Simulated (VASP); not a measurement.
# A VASP study of Mn2Ga2S5 (PBEsol + U): structure first, properties next, part 2 of 8

Wanted: the relaxed cell of Mn2Ga2S5 and its properties. The start is a computed cell from the Materials Project.

VASP 6.6.1; PBEsol, DFT+U (Mn d 3 eV), spin-polarised from a ferromagnetic start; plane waves and PAW (Mn_pv, Ga_d, S).

So far: The starting structure; Full relaxation (PBEsol + U).

### 2. Full relaxation (PBEsol + U) (continued)

From OUTCAR (step 2):

```text
ion  position               nearest neighbor table
   1  0.333  0.667  0.402-   7 2.52   7 2.52   7 2.52   5 2.63   5 2.63   5 2.63
   2  0.667  0.333  0.598-   6 2.52   6 2.52   6 2.52   5 2.63   5 2.63   5 2.63
   3  0.333  0.667  0.829-   6 2.23   9 2.38   9 2.38   9 2.38
   4  0.667  0.333  0.171-   7 2.23   8 2.38   8 2.38   8 2.38
   5  0.000  0.000  0.500-   1 2.63   2 2.63   2 2.63   1 2.63   2 2.63   1 2.63
   6  0.333  0.667  0.683-   3 2.23   2 2.52   2 2.52   2 2.52
   7  0.667  0.333  0.317-   4 2.23   1 2.52   1 2.52   1 2.52
   8  0.333  0.667  0.106-   4 2.38   4 2.38   4 2.38
   9  0.667  0.333  0.894-   3 2.38   3 2.38   3 2.38

  LATTYP: Found a hexagonal cell.
 ALAT       =     3.7279544901
 C/A-ratio  =     4.1131017132

 Subroutine GETGRP returns: Found 12 space group operations
 (whereof 12 operations were pure point group operations)

The static configuration has the point symmetry D_3d.

 Found     14 irreducible k-points:

   k-points           NKPTS =     14   k-points in BZ     NKDIM =     14   number of bands    NBANDS=     60

   dimension x,y,z NGX =    24 NGY =   24 NGZ =  100
   dimension x,y,z NGXF=    48 NGYF=   48 NGZF=  200

   ENCUT  =  400.0 eV  29.40 Ry    5.42 a.u.   6.08  6.08 25.00*2*pi/ulx,y,z

   NELECT =      82.0000    total number of electrons

 k-points in reciprocal lattice and weights: Automatic mesh
   0.00000000  0.00000000  0.00000000       0.014
   0.16666667  0.00000000  0.00000000       0.083
   0.33333333 -0.00000000  0.00000000       0.083
   0.50000000 -0.00000000  0.00000000       0.042
   0.16666667  0.16666667  0.00000000       0.083
   0.33333333  0.16666667  0.00000000       0.167
   0.33333333  0.33333333  0.00000000       0.028
   0.00000000  0.00000000  0.50000000       0.014
   0.16666667  0.00000000  0.50000000       0.083
[...]
0.33333333  0.16666667  0.50000000       0.167
   0.33333333  0.33333333  0.50000000       0.028

atom =   1  type =  1  l = 2

 onsite density matrix

spin component  1

  0.9314  0.0000  0.0000  0.0104  0.0000
  0.0000  0.9433  0.0000 -0.0000  0.0104
  0.0000  0.0000  0.9231  0.0000  0.0000
  0.0104 -0.0000  0.0000  0.9433 -0.0000
  0.0000  0.0104  0.0000 -0.0000  0.9314

spin component  2

  0.0463  0.0000  0.0000  0.0384 -0.0000
  0.0000  0.0739  0.0000 -0.0000  0.0384
  0.0000  0.0000  0.0152  0.0000  0.0000
  0.0384 -0.0000  0.0000  0.0739 -0.0000
 -0.0000  0.0384  0.0000 -0.0000  0.0463

 occupancies and eigenvectors

  o =  0.0152  v =  0.0000  0.0000  0.0000  0.0000  0.0000 -0.0000  0.0000  1.0000  0.0000 -0.0000      0.0000  0.0000  0.0000  0.0000  0.0000  0.0000  0.0000  0.0000  0.0000  0.0000
  o =  0.0193  v =  0.0000  0.0000  0.0000  0.0000  0.0000 -0.6834  0.3161 -0.0000  0.4803 -0.4498      0.0000  0.0000  0.0000  0.0000  0.0000  0.0000  0.0000  0.0000  0.0000  0.0000
  o =  0.0193  v =  0.0000  0.0000  0.0000  0.0000  0.0000  0.4498  0.4803  0.0000 -0.3161 -0.6834      0.0000  0.0000  0.0000  0.0000  0.0000  0.0000  0.0000  0.0000  0.0000  0.0000
  o =  0.1009  v =  0.0000  0.0000  0.0000  0.0000  0.0000 -0.4794 -0.4519 -0.0000 -0.6820 -0.3176      0.0000  0.0000  0.0000  0.0000  0.0000  0.0000  0.0000  0.0000  0.0000  0.0000
  o =  0.1009  v =  0.0000  0.0000  0.0000  0.0000  0.0000  0.3176 -0.6820  0.0000  0.4519 -0.4794      0.0000  0.0000  0.0000  0.0000  0.0000  0.0000  0.0000  0.0000  0.0000  0.0000
  o =  0.9231  v = -0.0000  0.0000  1.0000  0.0000 -0.0000  0.0000  0.0000  0.0000  0.0000  0.0000      0.0000  0.0000  0.0000  0.0000  0.0000  0.0000  0.0000  0.0000  0.0000  0.0000
  o =  0.9254  v = -0.7208  0.2774 -0.0000  0.4184 -0.4779  0.0000  0.0000  0.0000  0.0000  0.0000      0.0000  0.0000  0.0000  0.0000  0.0000  0.0000  0.0000  0.0000  0.0000  0.0000
  o =  0.9254  v =  0.4779  0.4184  0.0000 -0.2774 -0.7208  0.0000  0.0000  0.0000  0.0000  0.0000      0.0000  0.0000  0.0000  0.0000  0.0000  0.0000  0.0000  0.0000  0.0000  0.0000
  o =  0.9494  v = -0.4184 -0.4779 -0.0000 -0.7208 -0.2774  0.0000  0.0000  0.0000  0.0000  0.0000      0.0000  0.0000  0.0000  0.0000  0.0000  0.0000  0.0000  0.0000  0.0000  0.0000
  o =  0.9494  v =  0.2774 -0.7208  0.0000  0.4779 -0.4184  0.0000  0.0000  0.0000  0.0000  0.0000      0.0000  0.0000  0.0000  0.0000  0.0000  0.0000  0.0000  0.0000  0.0000  0.0000

atom =   2  type =  1  l = 2

 onsite density matrix

spin component  1

spin component  2

 occupancies and eigenvectors

  o =  0.0152  v =  0.0000  0.0000  0.0000  0.0000  0.0000 -0.0000  0.0000  1.0000  0.0000 -0.0000      0.0000  0.0000  0.0000  0.0000  0.0000  0.0000  0.0000  0.0000  0.0000  0.0000
  o =  0.0193  v =  0.0000  0.0000  0.0000  0.0000  0.0000 -0.6834  0.3161 -0.0000  0.4804 -0.4497      0.0000  0.0000  0.0000  0.0000  0.0000  0.0000  0.0000  0.0000  0.0000  0.0000
  o =  0.0193  v =  0.0000  0.0000  0.0000  0.0000  0.0000  0.4497  0.4804  0.0000 -0.3161 -0.6834      0.0000  0.0000  0.0000  0.0000  0.0000  0.0000  0.0000  0.0000  0.0000  0.0000
  o =  0.1009  v =  0.0000  0.0000  0.0000  0.0000  0.0000 -0.4793 -0.4519 -0.0000 -0.6820 -0.3176      0.0000  0.0000  0.0000  0.0000  0.0000  0.0000  0.0000  0.0000  0.0000  0.0000
  o =  0.1009  v =  0.0000  0.0000  0.0000  0.0000  0.0000  0.3176 -0.6820  0.0000  0.4519 -0.4793      0.0000  0.0000  0.0000  0.0000  0.0000  0.0000  0.0000  0.0000  0.0000  0.0000
  o =  0.9231  v = -0.0000  0.0000  1.0000  0.0000 -0.0000  0.0000  0.0000  0.0000  0.0000  0.0000      0.0000  0.0000  0.0000  0.0000  0.0000  0.0000  0.0000  0.0000  0.0000  0.0000
  o =  0.9254  v = -0.7208  0.2774 -0.0000  0.4184 -0.4779  0.0000  0.0000  0.0000  0.0000  0.0000      0.0000  0.0000  0.0000  0.0000  0.0000  0.0000  0.0000  0.0000  0.0000  0.0000
  o =  0.9254  v =  0.4779  0.4184  0.0000 -0.2774 -0.7208  0.0000  0.0000  0.0000  0.0000  0.0000      0.0000  0.0000  0.0000  0.0000  0.0000  0.0000  0.0000  0.0000  0.0000  0.0000
  o =  0.9494  v = -0.4184 -0.4779 -0.0000 -0.7209 -0.2774  0.0000  0.0000  0.0000  0.0000  0.0000      0.0000  0.0000  0.0000  0.0000  0.0000  0.0000  0.0000  0.0000  0.0000  0.0000
  o =  0.9494  v =  0.2774 -0.7209  0.0000  0.4779 -0.4184  0.0000  0.0000  0.0000  0.0000  0.0000      0.0000  0.0000  0.0000  0.0000  0.0000  0.0000  0.0000  0.0000  0.0000  0.0000

 average (electrostatic) potential at core
       1 -69.3182       2 -69.3182       3 -66.0165       4 -66.0165       5 -85.9951
       6 -86.2613       7 -86.2613       8 -87.4769       9 -87.4769

 E-fermi :   5.3650

 spin component 1
 k-point     1 :       0.0000    0.0000    0.0000
  band No.  band energies     occupation
    ...
     42       3.9254      1.00000
     43       4.5750      1.00000
     44       4.5750      1.00000
     45       5.3013      0.96415
     46       5.3013      0.96415
     47       5.4481      0.00936
     48       5.9419      0.00000
     49       8.1551      0.00000
     50       8.7758      0.00000
     51       9.1016      0.00000
    ...

 k-point     2 :       0.1667    0.0000    0.0000
  band No.  band energies     occupation
    ...
     42       3.6847      1.00000
     43       3.8403      1.00000
     44       4.3366      1.00000
     45       4.3804      1.00000
     46       5.2090      0.99999
     47       6.5802      0.00000
     48       6.8137      0.00000
     49       8.3548      0.00000
     50       8.5987      0.00000
     51       9.2215      0.00000
    ...

 k-point     3 :       0.3333   -0.0000    0.0000
  band No.  band energies     occupation
    ...
     42       2.9650      1.00000
     43       3.2521      1.00000
     44       4.0181      1.00000
     45       4.1503      1.00000
     46       5.1795      1.00000
     47       6.3322      0.00000
     48       6.5612      0.00000
     49       7.4245      0.00000
     50       8.1438      0.00000
     51       8.7240      0.00000
    ...

 k-point     4 :       0.5000   -0.0000    0.0000
  band No.  band energies     occupation
    ...
     42       2.4464      1.00000
     43       2.7593      1.00000
     44       3.8260      1.00000
     45       4.5284      1.00000
     46       5.1925      1.00000
     47       5.9830      0.00000
     48       6.3723      0.00000
     49       6.8391      0.00000
     50       7.5776      0.00000
     51       8.2462      0.00000
    ...

 k-point     5 :       0.1667    0.1667    0.0000
  band No.  band energies     occupation
    ...
     42       3.1084      1.00000
     43       3.1813      1.00000
     44       4.1618      1.00000
     45       4.2264      1.00000
     46       4.6270      1.00000
     47       7.3556      0.00000
     48       7.3987      0.00000
     49       8.2015      0.00000
     50       8.5296      0.00000
     51       8.9525      0.00000
    ...

 k-point     6 :       0.3333    0.1667    0.0000
  band No.  band energies     occupation
    ...
     42       2.3883      1.00000
     43       3.0927      1.00000
     44       3.2533      1.00000
     45       4.2378      1.00000
     46       4.6861      1.00000
     47       7.0066      0.00000
     48       7.4512      0.00000
     49       7.6549      0.00000
     50       7.9966      0.00000
     51       9.0272      0.00000
    ...

  Total        0.0315942      0.0315942     -0.0360736     -0.0000000     -0.0000000     -0.0000000
  in kB        0.2816520      0.2816520     -0.3215842     -0.0000000     -0.0000000     -0.0000000
  external PRESSURE =       0.0805732 kB  Pullay stress =       0.0000000 kB

  energy-cutoff  :      400.00
  volume of cell :      179.72
      direct lattice vectors                 reciprocal lattice vectors
     3.677843948  0.000000000 -0.000000000     0.271898431  0.156980632 -0.000000000
    -1.838921974  3.185106290  0.000000000    -0.000000000  0.313961265 -0.000000000
    -0.000000000  0.000000000 15.342207314     0.000000000  0.000000000  0.065179669

 POSITION                                       TOTAL-FORCE (eV/Angst)
 -----------------------------------------------------------------------------------
     -0.00000      2.12340      6.16120        -0.000000      0.000000      0.000461
      1.83892      1.06170      9.18100         0.000000     -0.000000     -0.000461
     -0.00000      2.12340     12.70686        -0.000000      0.000000      0.009959
      1.83892      1.06170      2.63535         0.000000     -0.000000     -0.009959
     -0.00000      0.00000      7.67110         0.000000     -0.000000      0.000000
     -0.00000      2.12340     10.51769        -0.000000      0.000000      0.004098
      1.83892      1.06170      4.82452         0.000000     -0.000000     -0.004098
     -0.00000      2.12340      1.63026         0.000000     -0.000000     -0.009318
      1.83892      1.06170     13.71195        -0.000000      0.000000      0.009318
 -----------------------------------------------------------------------------------
    total drift:                                0.000000     -0.000000      0.000000

  FREE ENERGIE OF THE ION-ELECTRON SYSTEM (eV)
  ---------------------------------------------------
  free  energy   TOTEN  =       -51.2599063747 eV

  energy  without entropy=      -51.2596318317  energy(sigma->0) =      -51.25976910

 reached required accuracy - stopping structural energy minimisation

 total charge
# of ion       s       p       d       tot
------------------------------------------
    1        0.233   6.195   4.909  11.337
    2        0.233   6.195   4.909  11.337
    3        0.832   0.770  10.057  11.660
    4        0.832   0.770  10.057  11.660
    5        1.319   2.422   0.000   3.741
    6        1.319   2.436   0.000   3.755
    7        1.319   2.436   0.000   3.755
    8        1.337   2.355   0.000   3.692
    9        1.337   2.355   0.000   3.692
--------------------------------------------------
tot          8.762  25.934  29.933  64.629

 magnetization (x)
# of ion       s       p       d       tot
------------------------------------------
    1        0.041   0.037   4.407   4.485
    2        0.041   0.037   4.407   4.485
    3        0.012   0.010   0.004   0.026
    4        0.012   0.010   0.004   0.026
    5        0.021   0.066   0.000   0.087
    6        0.016   0.033   0.000   0.048
    7        0.016   0.033   0.000   0.048
    8        0.001   0.017   0.000   0.018
    9        0.001   0.017   0.000   0.018
--------------------------------------------------
tot          0.161   0.260   8.822   9.243

[... 6 further parts left out ...]
```

The magnetic state follows from one typed start and may not be the lowest. The gap is read on the k-mesh alone, so it is an upper bound where the band edges lie off the mesh. The bonds form layers, held to each other by dispersion, which PBEsol lacks, so the spacing between them is unreliable. Direct gaps are counted within one spin. The valence top and the conduction bottom belong to opposite spins. The PAW data sets were made with PBE, which is usual practice but a small mismatch for other functionals. The run keeps the 12 symmetry operations of its start, so it cannot find a distortion of lower symmetry.

Relaxation path:

```
step  energy less that of the first step (eV)  largest force (eV/Å)  pressure (GPa)  volume (Å³)
   1                                   0.0000                0.4229           -2.02       184.55
   2                                  -0.0319                0.1805            1.06       177.74
   3                                  -0.0399                0.1060           -0.01       179.78
   4                                  -0.0399                0.0982            0.11       179.69
   5                                  -0.0449                0.1080            0.15       179.46
   6                                  -0.0465                0.1161            0.21       179.24
   7                                  -0.0478                0.0623           -0.07       179.89
   8                                  -0.0480                0.0446            0.02       179.73
   9                                  -0.0480                0.0444            0.00       179.74
  10                                  -0.0482                0.0257           -0.04       179.82
  11                                  -0.0483                0.0160           -0.09       179.89
  12                                  -0.0483                0.0152            0.06       179.65
  13                                  -0.0483                0.0100            0.01       179.72
```

| conventional cell, symmetrised | before | after | change |
| --- | --- | --- | --- |
| a (Å) | 3.728 | 3.678 | -1.3 % |
| b (Å) | 3.728 | 3.678 | -1.3 % |
| c (Å) | 15.333 | 15.342 | +0.1 % |
| volume (Å³/atom) | 20.51 | 19.97 | -2.6 % |

The atoms that moved most (Å, as changes of fractional coordinates times the final cell):

```csv
atom,dx,dy,dz,length
S6,0.000,0.000,0.037,0.037
S7,0.000,0.000,-0.037,0.037
Ga4,0.000,0.000,0.006,0.006
Ga3,0.000,0.000,-0.006,0.006
S8,0.000,0.000,0.006,0.006
S9,0.000,0.000,-0.006,0.006
```

The relaxed structure:

```cif
data_structure
_symmetry_space_group_name_H-M 'P 1'
_symmetry_Int_Tables_number 1
_cell_length_a 3.6778
_cell_length_b 3.6778
_cell_length_c 15.3422
_cell_angle_alpha 90.000
_cell_angle_beta 90.000
_cell_angle_gamma 120.000
_cell_volume 179.72
loop_
_atom_site_label
_atom_site_type_symbol
_atom_site_fract_x
_atom_site_fract_y
_atom_site_fract_z
_atom_site_occupancy
Mn1 Mn 0.33333 0.66667 0.40159 1
Mn2 Mn 0.66667 0.33333 0.59841 1
Ga3 Ga 0.33333 0.66667 0.82823 1
Ga4 Ga 0.66667 0.33333 0.17177 1
S5 S 0.00000 0.00000 0.50000 1
S6 S 0.33333 0.66667 0.68554 1
S7 S 0.66667 0.33333 0.31446 1
S8 S 0.33333 0.66667 0.10626 1
S9 S 0.66667 0.33333 0.89374 1
```

Numbers from this step:

```yaml
electrons: 82
bands: 60
irreducible_k_points: 14
symmetry_operations: 12
free_energy_toten: -51.2599 eV
energy_at_zero_smearing: -51.2598 eV
fermi_energy: 5.365 eV
pressure: 0.008057 GPa
moment_of_the_cell_from_the_last_line_of_the_log: 9.996 μB
metallic: no
valence_top_at_k: 0, 0, 0.5
conduction_bottom_at_k: 0, 0, 0
least_direct_gap_on_the_k_mesh_within_one_spin: 0.1468 eV
scf_cycles_over_all_ionic_steps: 102
gap_on_the_k_mesh: 0.1025 eV
```

Spin moment in the PAW sphere by atom:

```csv
atom,spin moment in the PAW sphere (μB)
Mn1,4.49
Mn2,4.49
Ga3,0.03
Ga4,0.03
S5,0.09
S6,0.05
S7,0.05
S8,0.02
S9,0.02
```

It ends with a largest force of 0.010 eV/Å and a pressure of 0.01 GPa.

Measured cost of this study's runs, whether or not they are used above (VASP, PBEsol+U, spin-polarised, Mn2Ga2S5, 9 atoms, cutoff 400 eV), all on 8 MPI ranks of AMD EPYC 7R13 (Zen 3), shared host:

| run | k-mesh | runs | wall time |
| --- | --- | --- | --- |
| cell relaxation | 6×6×2 | 2 | 5.1 to 6.1 min each |
| SCF | 6×6×2 | 1 | 40 s |
| SCF and bands | 6×6×2 | 1 | 3.2 min |
| SCF and DOS | 9×9×2 | 1 | 71 s |
| finite displacements | 9×9×2 | 1 | 33 min |

(Part 2 of 8 ends here.)

[Lines on the potential files, build, host, timing and source positions are cut from VASP's logs without a mark.]

[Logs are printed without paths, hosts, clocks, repeated set-up lines and the standing remarks that a program may print on its own settings, such as how far it seeks lower states.]

[Hosts, paths, dates, database ids (printed as entryN), source tags and the programs' standing remarks are cut or masked in the printed files.]

[A measured line is paired with the nearest computed mode of its activity, which favours agreement.]

[In band tables of VASP the shares of atoms and orbitals are scaled to a sum of 1 inside the atoms' spheres.]
